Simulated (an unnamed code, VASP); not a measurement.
## SnO2: VASP beside the unnamed code

Aim: how closely do two programs agree when they are given the same cell, functional and k mesh? The cell is taken from a series of runs on this material, whose earlier steps may have relaxed, scaled, displaced or heated it; both programs get it as it stands.

Program: the unnamed code. Level of theory: plane waves, with VASP 6.6.1 beside it; LDA. Results are calculated unless marked as measured.

## (1) Set-up

It takes space group Pbcn (No. 60, orthorhombic). Conventional cell: a = 4.640 Å, b = 5.636 Å, c = 5.142 Å, α = 90.00°, β = 90.00°, γ = 90.00°. Sn has 6 O at 2.00 to 2.08 Å nearest. Nearest to O lie 3 Sn at 2.00 to 2.08 Å. Farther neighbours and most contacts between anions are not listed.

## (2) the unnamed code: single point, LDA, pair 1

The unnamed code runs on its PAW soft_1 files.

A single point takes one fixed geometry, so differences don't come from the geometry; what else differs is listed under the comparison.

input.yaml

```yaml
crystal:
  lattice:
    - [4.6404432466, 0.0, 0.0]
    - [0.0, 5.6358939854, 0.0]
    - [0.0, 0.0, 5.142171965]
  atoms:
    - { symbol: Sn, position: [0.5, 0.6693002647, 0.75] }
    - { symbol: Sn, position: [0.0, 0.8306997353, 0.25] }
    - { symbol: Sn, position: [0.5, 0.3306997353, 0.25] }
    - { symbol: Sn, position: [0.0, 0.1693002647, 0.75] }
    - { symbol: O, position: [0.7339462318, 0.6017057905, 0.0762074223] }
    - { symbol: O, position: [0.2339462318, 0.8982942095, 0.9237925777] }
    - { symbol: O, position: [0.7660537682, 0.8982942095, 0.5762074223] }
    - { symbol: O, position: [0.2660537682, 0.6017057905, 0.4237925777] }
    - { symbol: O, position: [0.7339462318, 0.3982942095, 0.5762074223] }
    - { symbol: O, position: [0.2339462318, 0.1017057905, 0.4237925777] }
    - { symbol: O, position: [0.7660537682, 0.1017057905, 0.0762074223] }
    - { symbol: O, position: [0.2660537682, 0.3982942095, 0.9237925777] }
kpoints:
  mp_grid: { grid: [6, 4, 4] }
  band_path:
    path:
      - [0.0, 0.0, 0.0]
      - [0.5, 0.0, 0.0]
      - [0.5, 0.5, 0.0]
      - [0.0, 0.5, 0.0]
      - [0.0, 0.0, 0.5]
      - [0.5, 0.0, 0.5]
      - [0.5, 0.5, 0.5]
      - [0.0, 0.5, 0.5]
      - [0.4, 0.0, 0.0]
    npoints: 1
hamiltonian:
  xc: lda
  pseudopotentials: { kind: paw, paw: { folder: soft_1 }, xc_functional: pbe }
scf:
  occupations: { method: fermi_dirac, width: 0.02 }
  n_extra_bands: 8
output:
  eigenvalues: true
  forces: true
  stress: true
  write_density: true
  write_potential: true
  elf: true
  volumetric_format: npy
```

On the command line:

```sh
$ dft run input.yaml --threads 2 --pin off --max-ram 92160MiB --backend cuda --events-out ev --progress --plain --runs-dir out --devices 1 --max-vram 13GiB
```

Numbers of over 12 decimals in the logs are rounded to 6 here.

Output:

```text
scf.n_extra_bands = 8 over 52 filled bands (N_el = 104.0): the run solves 60 bands
GPUs: using 1 of 1 available (devices: 1).
Engine: dft, x86_64-unknown-linux-gnu
Pseudopotentials: kind: paw
Pseudopotential: Sn, paw, valence charge 14, recommended cutoff 420 eV (normal), soft_1/Sn.paw
Pseudopotential: O, paw, valence charge 6, recommended cutoff 420 eV (normal), soft_1/O.paw
Functional definition: SPW92
  exchange = slater_x
  correlation = pw_c
device memory: the entry about to start is reckoned to put 2.4 GiB on a device that reports 8.8 GiB free
GPU FFT provider: cuFFT
GPU libraries: cuBLAS 13.8.2, cuFFT 12.4.0, cuSOLVER 12.3.4
Crystal: 12 atoms, lattice volume = 134.483 Å³
Basis set: ecut = 420 eV, 2629 PW (Γ)
Bands: 60, of which v1, the nominal top of the filled ones, is band 52 counted from 1 (51 counted from 0)
Symmetry: 8 space group operations
Space group: Pbcn (ITA 60), of the structure as read, at distance tolerance 5.1e-5 Å
k-points: 36 of 96
Non-local potential: Sn, projectors of the file, l = 0: 2, l = 1: 2, l = 2: 2, l = 3: 1
Non-local potential: O, projectors of the file, l = 0: 2, l = 1: 2, l = 2: 1
PAW form: soft (Blöchl's): semilocal exchange-correlation on the pseudo side does not see the compensation charge
PAW frozen core: Sn, regenerated for the run's functional, and the local potential with it (the file was generated under x = pbe(κ = 0.804, μ = 0.219515), c = pbe(β = 0.066725))
PAW frozen core: O, regenerated for the run's functional, and the local potential with it (the file was generated under x = pbe(κ = 0.804, μ = 0.219515), c = pbe(β = 0.066725))
PAW one-centre angular grid: Sn, 590 points (default); XC on 64 Gauss nodes
PAW one-centre angular grid: O, 110 points (default); XC on 64 Gauss nodes
Initial density: superposition of atomic densities (chi_scale 0.1, normalization cell, long waves kept (reshape's long-wave potential 0.00 eV rms))
Initial wavefunctions: pseudopotential atomic-orbital guess
GPU buffer pool allocated for 46080 grid points (all kernels)
GPU transforms: local potential and band sums: pruned to the plane-wave sphere, on 32×40×36
Functional: x = slater, c = lda
SCF iter   1: F=—  HF=-27962.410742 eV  |F-HF|=—  |Δ(HF+E_count)|=         —  Δρ=7.41e-2  dr2=5.65e0  ethr=3.10e-3  ⟨swp⟩=6.4  Hψ=8422  notcnv=0
preconditioner: auto → Resta (q_TF=auto, 2.614 Å⁻¹)  ε∞=3.9  [insulator: Δε(μ)=2.324 eV  Ē_g=19.073 eV  σ=0.020 eV  W_gap=1.00  n_scr=38 (ndim 8)  ℏωp=32.7 eV  f_vac=0.000  D(μ)=0.00/eV (n_scr^D=0)  ε∞_Penn≈3.9]
SCF iter   2: F=—  HF=-27961.097093 eV  |F-HF|=—  |Δ(HF+E_count)|=    1.31e0  Δρ=3.54e-2  dr2=9.20e-1  ethr=3.10e-3  ⟨swp⟩=3.0  Hψ=4414  notcnv=0  defer=129
SCF iter   3: F=—  HF=-27960.866299 eV  |F-HF|=—  |Δ(HF+E_count)|=   2.31e-1  Δρ=1.10e-2  dr2=1.38e-1  ethr=8.84e-4  ⟨swp⟩=3.0  Hψ=3647  notcnv=0  defer=129
SCF iter   4: F=—  HF=-27960.831054 eV  |F-HF|=—  |Δ(HF+E_count)|=   3.52e-2  Δρ=1.90e-3  dr2=3.95e-3  ethr=1.32e-4  ⟨swp⟩=2.0  Hψ=2899  notcnv=0  defer=129
SCF iter   5: F=—  HF=-27960.831687 eV  |F-HF|=—  |Δ(HF+E_count)|=   6.33e-4  Δρ=6.52e-4  dr2=4.62e-4  ethr=3.80e-6  ⟨swp⟩=2.8  Hψ=3645  notcnv=0  defer=129
SCF iter   6: F=—  HF=-27960.831436 eV  |F-HF|=—  |Δ(HF+E_count)|=   2.50e-4  Δρ=9.89e-5  dr2=1.04e-5  ethr=4.44e-7  ⟨swp⟩=2.7  Hψ=3220  notcnv=0  defer=129
SCF iter   7: F=—  HF=-27960.831936 eV  |F-HF|=—  |Δ(HF+E_count)|=   5.00e-4  Δρ=1.69e-5  dr2=4.40e-7  ethr=9.99e-9  ⟨swp⟩=2.0  Hψ=3008  notcnv=0  defer=129
SCF iter   8: F=-27960.831936 eV  HF=-27960.831936 eV  |F-HF|=2.21e-9  |Δ(HF+E_count)|=   7.50e-8  Δρ=2.87e-6  dr2=1.14e-8  ethr=9.62e-11  ⟨swp⟩=19.8  Hψ=24656  notcnv=0
SCF 1 converged in 8 iterations: F = -27960.831936 eV  dr2 = 1.14e-8
  greatest PAW one-centre occupation: 0.998 electrons in one spin orbital (limit 2), on the Sn atom at site 3 (counted from 0), in its partial waves of l = 2
device memory: the entry about to start is reckoned to put 1.6 GiB on a device that reports 8.8 GiB free
NSCF: frozen V_eff on 9 k-points
SCF converged after 8 iterations
Free energy (F): -27960.831936 eV
Harris-Foulkes:  -27960.831936 eV  (|F-HF|=2.21e-9)
Internal energy: -27960.831936 eV  (E = F + TS)
E sigma→0 (E₀):  -27960.831936 eV
Fermi energy:    10.816874 eV
--- Per-component energies (eV) ---
  E_band       = -154.360475
  E_kinetic    = 2044.149652
  E_local      = -5937.203964  (includes V_loc(G=0)·N_el)
  E_nonlocal   = 1038.949195
  E_hartree    = 2718.037665
  E_xc         = -1063.102204
  E_vxc        = -1050.348783  (∫ρ·V_xc dr)
  E_paw        = -18137.583885  (= ΣΔE_a)
  E_vpaw       = -1685.989724  (= ΣTr[D̂ρ^β])
  E_aug_tail   = 0.007726  (compensation charges beyond the density's cutoff)
  E_ewald      = -8626.561057
  E_core_change = 2.474936  (= ΣΔE_core)
  E_smearing   = -0.000000  (= −TS)
  E_closure    = 0.000000  (closes the sum)
  Σ components = -27960.831936   (vs F -27960.831936, Δ=0.00e0)
--- Forces (eV/Å), atoms counted from 1 ---
  atom   1  Sn    -0.00000000    -0.00222260     0.00000000
  atom   2  Sn     0.00000000     0.00222260     0.00000000
  atom   3  Sn     0.00000000     0.00222260     0.00000000
  atom   4  Sn     0.00000000    -0.00222260     0.00000000
  atom   5  O     -0.00917855    -0.00283936    -0.00287231
  atom   6  O     -0.00917855     0.00283936     0.00287231
  atom   7  O      0.00917855     0.00283936    -0.00287231
  atom   8  O      0.00917855    -0.00283936     0.00287231
  atom   9  O     -0.00917855     0.00283936    -0.00287231
  atom  10  O     -0.00917855    -0.00283936     0.00287231
  atom  11  O      0.00917855    -0.00283936    -0.00287231
  atom  12  O      0.00917855     0.00283936     0.00287231
  max |Σ_I F_I| component: 1.73e-18 eV/Å
--- Stress (GPa, compression-positive) ---
        7.607395       0.000000       0.000000
        0.000000       6.832448       0.000000
        0.000000       0.000000       7.538790
  P = ⅓ Tr σ = 7.3262 GPa (73.262 kbar)
--- Band table (eV; the first three rows and the last of 36) ---
  k-point 0: bands = [... 48 lower, 9.3041, 9.6214, 9.7365, 9.8618, 11.7503, 16.4515, 16.4971, 16.8175, ... 4 higher]
  k-point 1: bands = [... 48 lower, 9.2695, 9.6488, 9.7251, 9.7424, 12.9500, 16.0706, 16.4693, 16.7585, ... 4 higher]
  k-point 2: bands = [... 48 lower, 9.6003, 9.6003, 9.6764, 9.6764, 14.7576, 14.7576, 16.4138, 16.4138, ... 4 higher]
  k-point 35: bands = [... 48 lower, 9.4559, 9.4559, 9.4559, 9.4559, 15.7121, 15.7121, 15.7121, 15.7121, ... 4 higher]
```

Run time: 11 s. Hardware: 1 × NVIDIA H100 80GB HBM3 (shared by up to 6 runs) with 2 threads of AMD EPYC 7R13 (Zen 3), shared host; peak memory 1 GiB.

The column dr2 measures how far the density is from self-consistency, as an energy; F and HF (Harris–Foulkes) agree once it is small.

## (3) VASP: single point, LDA, pair 1

The same cell, functional (in two slightly different forms), mesh and smearing now go to VASP, with its own data sets.

Lines of VASP's logs that name or quote its potential files are left out.

INCAR

```
SYSTEM = SnO2
PREC = Accurate
ENCUT = 600
EDIFF = 1E-06
NELM = 120
ISMEAR = -1
SIGMA = 0.02
LREAL = .FALSE.
ALGO = Normal
GGA = PW92
NBANDS = 64
LORBIT = 11
LWAVE = .FALSE.
LCHARG = .FALSE.
ISIF = 2
LASPH = .TRUE.
GGA_COMPAT = .FALSE.
EFERMI = MIDGAP
KPAR = 2
```

POSCAR

```
SnO2
1.0
    4.6404432466      0.0000000000      0.0000000000
    0.0000000000      5.6358939854      0.0000000000
    0.0000000000      0.0000000000      5.1421719650
Sn O
4 8
Direct
    0.5000000000      0.6693002647      0.7500000000
    0.0000000000      0.8306997353      0.2500000000
    0.5000000000      0.3306997353      0.2500000000
    0.0000000000      0.1693002647      0.7500000000
    0.7339462318      0.6017057905      0.0762074223
    0.2339462318      0.8982942095      0.9237925777
    0.7660537682      0.8982942095      0.5762074223
    0.2660537682      0.6017057905      0.4237925777
    0.7339462318      0.3982942095      0.5762074223
    0.2339462318      0.1017057905      0.4237925777
    0.7660537682      0.1017057905      0.0762074223
    0.2660537682      0.3982942095      0.9237925777
```

KPOINTS

```
Automatic mesh
0
Gamma
6 4 4
0 0 0
```

The projector-augmented-wave data sets are Sn_d and O (LDA family, release 64).

On the command line:

```sh
$ mpirun -np 2 vasp_std
```

Output:

```text
[banner, memory and clock lines left out]
running    2 mpi-ranks, on    1 nodes
 distrk:  each k-point on    1 cores,    2 groups
 distr:  one band on    1 cores,    1 groups

 POSCAR found type information on POSCAR SnO
 POSCAR found :  2 types and      12 ions
|                                                                             |
|               ----> ADVICE to this user running VASP <----                  |
|                                                                             |
|     You enforced a specific xc type in the INCAR file but a different       |
|     [... a line on the potential file left out ...]
|     I HOPE YOU KNOW WHAT YOU ARE DOING!                                     |
|                                                                             |

 LDA part: xc-table for (Slater(with rela. corr.)+PW92), standard interpolation
 POSCAR, INCAR and KPOINTS ok, starting setup
 FFT: planning ... GRIDC
 FFT: planning ... GRID_SOFT
 FFT: planning ... GRID
 WAVECAR not read
 entering main loop
       N       E                     dE             d eps       ncg     rms          rms(c)
DAV:   1     0.170750254209E+04    0.17075E+04   -0.52634E+04  5328   0.288E+03
DAV:   2     0.288075465369E+03   -0.14194E+04   -0.13407E+04  4744   0.877E+02
DAV:   3    -0.646549983494E+02   -0.35273E+03   -0.34435E+03  4992   0.302E+02
DAV:   4    -0.959979291464E+02   -0.31343E+02   -0.31014E+02  5784   0.989E+01
DAV:   5    -0.969023528217E+02   -0.90442E+00   -0.90128E+00  5472   0.173E+01    0.228E+01
DAV:   6    -0.843584586622E+02    0.12544E+02   -0.41569E+01  7368   0.709E+01    0.859E+00
DAV:   7    -0.845366499528E+02   -0.17819E+00   -0.52177E+00  5176   0.947E+00    0.480E+00
DAV:   8    -0.843991245153E+02    0.13753E+00   -0.77324E-01  6600   0.692E+00    0.123E+00
DAV:   9    -0.843538954819E+02    0.45229E-01   -0.24139E-01  6904   0.546E+00    0.280E-01
DAV:  10    -0.843536522296E+02    0.24325E-03   -0.17604E-02  6784   0.987E-01    0.830E-02
DAV:  11    -0.843537569884E+02   -0.10476E-03   -0.12205E-03  6720   0.329E-01    0.254E-02
DAV:  12    -0.843537669222E+02   -0.99338E-05   -0.11202E-04  6144   0.860E-02    0.252E-02
DAV:  13    -0.843537530472E+02    0.13875E-04   -0.58410E-05  6664   0.845E-02    0.336E-03
DAV:  14    -0.843537539252E+02   -0.87802E-06   -0.93479E-06  4944   0.151E-02
   1 F= -.84353754E+02 E0= -.84353754E+02  d E =-.268966E-22
```

Hardware: 2 MPI ranks of Intel Xeon Platinum 8488C (Sapphire Rapids), shared host.

Parts of OUTCAR (step 3):

```text
ion  position               nearest neighbor table
   1  0.500  0.669  0.750-   6 2.00   7 2.00   5 2.03   8 2.03   9 2.08  12 2.08   3 3.20   3 3.20
                             2 3.58   2 3.58   2 3.58   2 3.58   4 3.65   4 3.65   4 3.65   4 3.65
   2  0.000  0.831  0.250-   5 2.00   8 2.00   7 2.03   6 2.03  10 2.08  11 2.08   4 3.20   4 3.20
                             1 3.58   1 3.58   1 3.58   1 3.58   3 3.65   3 3.65   3 3.65   3 3.65
   3  0.500  0.331  0.250-  10 2.00  11 2.00   9 2.03  12 2.03   5 2.08   8 2.08   1 3.20   1 3.20
                             4 3.58   4 3.58   4 3.58   4 3.58   2 3.65   2 3.65   2 3.65   2 3.65
   4  0.000  0.169  0.750-   9 2.00  12 2.00  11 2.03  10 2.03   6 2.08   7 2.08   2 3.20   2 3.20
                             3 3.58   3 3.58   3 3.58   3 3.58   1 3.65   1 3.65   1 3.65   1 3.65
   5  0.734  0.602  0.076-   2 2.00   1 2.03   3 2.08
   6  0.234  0.898  0.924-   1 2.00   2 2.03   4 2.08
   7  0.766  0.898  0.576-   1 2.00   2 2.03   4 2.08
   8  0.266  0.602  0.424-   2 2.00   1 2.03   3 2.08
   9  0.734  0.398  0.576-   4 2.00   3 2.03   1 2.08
  10  0.234  0.102  0.424-   3 2.00   4 2.03   2 2.08
  11  0.766  0.102  0.076-   3 2.00   4 2.03   2 2.08
  12  0.266  0.398  0.924-   4 2.00   3 2.03   1 2.08

  LATTYP: Found a simple orthorhombic cell.
 ALAT       =     4.6404432466
 B/A-ratio  =     1.1081208608
 C/A-ratio  =     1.2145163050

 Subroutine GETGRP returns: Found  8 space group operations
 (whereof  2 operations were pure point group operations)

The static configuration has the point symmetry S_2 .
 The point group associated with its full space group is D_2h.

 Found     36 irreducible k-points:

   k-points           NKPTS =     36   k-points in BZ     NKDIM =     36   number of bands    NBANDS=     64

   dimension x,y,z NGX =    40 NGY =   48 NGZ =   42
   dimension x,y,z NGXF=    80 NGYF=   96 NGZF=   84

   ENCUT  =  600.0 eV  44.10 Ry    6.64 a.u.   9.27 11.26 10.27*2*pi/ulx,y,z

   NELECT =     104.0000    total number of electrons

 k-points in reciprocal lattice and weights: Automatic mesh
   0.00000000  0.00000000  0.00000000       0.010
   0.16666667  0.00000000  0.00000000       0.021
   0.33333333  0.00000000  0.00000000       0.021
   0.50000000  0.00000000  0.00000000       0.010
   0.00000000  0.25000000  0.00000000       0.021
   0.16666667  0.25000000  0.00000000       0.042
   0.33333333  0.25000000  0.00000000       0.042
   0.50000000  0.25000000  0.00000000       0.021
   0.00000000  0.50000000  0.00000000       0.010
[...]
0.33333333  0.50000000  0.50000000       0.021
   0.50000000  0.50000000  0.50000000       0.010

 average (electrostatic) potential at core
       1 -98.2992       2 -98.2992       3 -98.2992       4 -98.2992       5 -68.1754
       6 -68.1754       7 -68.1754       8 -68.1754       9 -68.1754      10 -68.1754
      11 -68.1754      12 -68.1754

 E-fermi :   7.2750

 k-point     1 :       0.0000    0.0000    0.0000
  band No.  band energies     occupation
    ...
     48       5.7284      2.00000
     49       5.7530      2.00000
     50       6.0743      2.00000
     51       6.1856      2.00000
     52       6.3138      2.00000
     53       8.2362      0.00000
     54      12.9315      0.00000
     55      12.9770      0.00000
     56      13.2573      0.00000
     57      13.5600      0.00000
    ...

 k-point     2 :       0.1667    0.0000    0.0000
  band No.  band energies     occupation
    ...
     48       5.7403      2.00000
     49       5.7679      2.00000
     50       5.7760      2.00000
     51       6.1430      2.00000
     52       6.2813      2.00000
     53       8.9289      0.00000
     54      12.3713      0.00000
     55      12.8567      0.00000
     56      12.8842      0.00000
     57      13.9611      0.00000
    ...

 k-point     3 :       0.3333    0.0000    0.0000
  band No.  band energies     occupation
    ...
     48       5.4777      2.00000
     49       5.7535      2.00000
     50       6.0204      2.00000
     51       6.2043      2.00000
     52       6.2658      2.00000
     53      10.1393      0.00000
     54      11.8531      0.00000
     55      12.2252      0.00000
     56      12.5184      0.00000
     57      14.4431      0.00000
    ...

  Total        7.2746515      6.6159099      7.3912751      0.0000000      0.0000000      0.0000000
  in kB       86.6670273     78.8190666     88.0564293      0.0000000      0.0000000      0.0000000
  external PRESSURE =      84.5141744 kB  Pullay stress =       0.0000000 kB

  energy-cutoff  :      600.00
  volume of cell :      134.48
      direct lattice vectors                 reciprocal lattice vectors
     4.640443247  0.000000000  0.000000000     0.215496656  0.000000000  0.000000000
     0.000000000  5.635893985  0.000000000     0.000000000  0.177434140  0.000000000
     0.000000000  0.000000000  5.142171965     0.000000000  0.000000000  0.194470354

 POSITION                                       TOTAL-FORCE (eV/Angst)
 -----------------------------------------------------------------------------------
      2.32022      3.77211      3.85663        -0.000000      0.012763      0.000000
      0.00000      4.68174      1.28554        -0.000000     -0.012763      0.000000
      2.32022      1.86379      1.28554        -0.000000     -0.012763      0.000000
      0.00000      0.95416      3.85663        -0.000000      0.012763      0.000000
      3.40584      3.39115      0.39187         0.005405     -0.019101      0.000130
      1.08561      5.06269      4.75030         0.005405      0.019101     -0.000130
      3.55483      5.06269      2.96296        -0.005405      0.019101      0.000130
      1.23461      3.39115      2.17921        -0.005405     -0.019101     -0.000130
      3.40584      2.24474      2.96296         0.005405      0.019101      0.000130
      1.08561      0.57320      2.17921         0.005405     -0.019101     -0.000130
      3.55483      0.57320      0.39187        -0.005405     -0.019101      0.000130
      1.23461      2.24474      4.75030        -0.005405      0.019101     -0.000130
 -----------------------------------------------------------------------------------
    total drift:                               -0.000000      0.000000      0.000000

  FREE ENERGIE OF THE ION-ELECTRON SYSTEM (eV)
  ---------------------------------------------------
  free  energy   TOTEN  =       -84.3537539252 eV

  energy  without entropy=      -84.3537539252  energy(sigma->0) =      -84.35375393

 total charge
# of ion       s       p       d       tot
------------------------------------------
    1        0.897   1.175  10.425  12.498
    2        0.897   1.175  10.425  12.498
    3        0.897   1.175  10.425  12.498
    4        0.897   1.175  10.425  12.498
    5        1.548   3.521   0.000   5.068
    6        1.548   3.521   0.000   5.068
    7        1.548   3.521   0.000   5.068
    8        1.548   3.521   0.000   5.068
    9        1.548   3.521   0.000   5.068
   10        1.548   3.521   0.000   5.068
   11        1.548   3.521   0.000   5.068
   12        1.548   3.521   0.000   5.068
--------------------------------------------------
tot         15.971  32.867  41.701  90.539

[... 3 further parts left out ...]
```

The run ends at a pressure of 8.45 GPa, with forces up to 0.020 eV/Å.

## (4) Side by side

Known differences besides the potentials themselves: the cutoff is 420 eV in the unnamed code and 600 eV in VASP; VASP's log shows a relativistic correction to its local exchange, the unnamed code's none. Total energies have different zeros and are not compared.

Both answers:

| quantity | unnamed code | VASP | difference |
| --- | --- | --- | --- |
| pressure (GPa) | 7.33 | 8.45 | -1.13 |
| gap on the k mesh (eV) | 1.888 | 1.922 | -0.034 |

The largest component of a force difference here is 16 meV/Å. A gap on the mesh is an upper bound, since the band edges may lie between its points.

(Continued in part 2 of 2.)

[Lines on the potential files, build, host, timing and source positions are cut from VASP's logs without a mark.]

[Logs are printed without paths, hosts, clocks, repeated set-up lines and the standing remarks that a program may print on its own settings, such as how far it seeks lower states.]

[Hosts, paths, dates, database ids (printed as entryN), source tags and the programs' standing remarks are cut or masked in the printed files.]

[VASP runs that did not converge can be left out without a line of their own.]
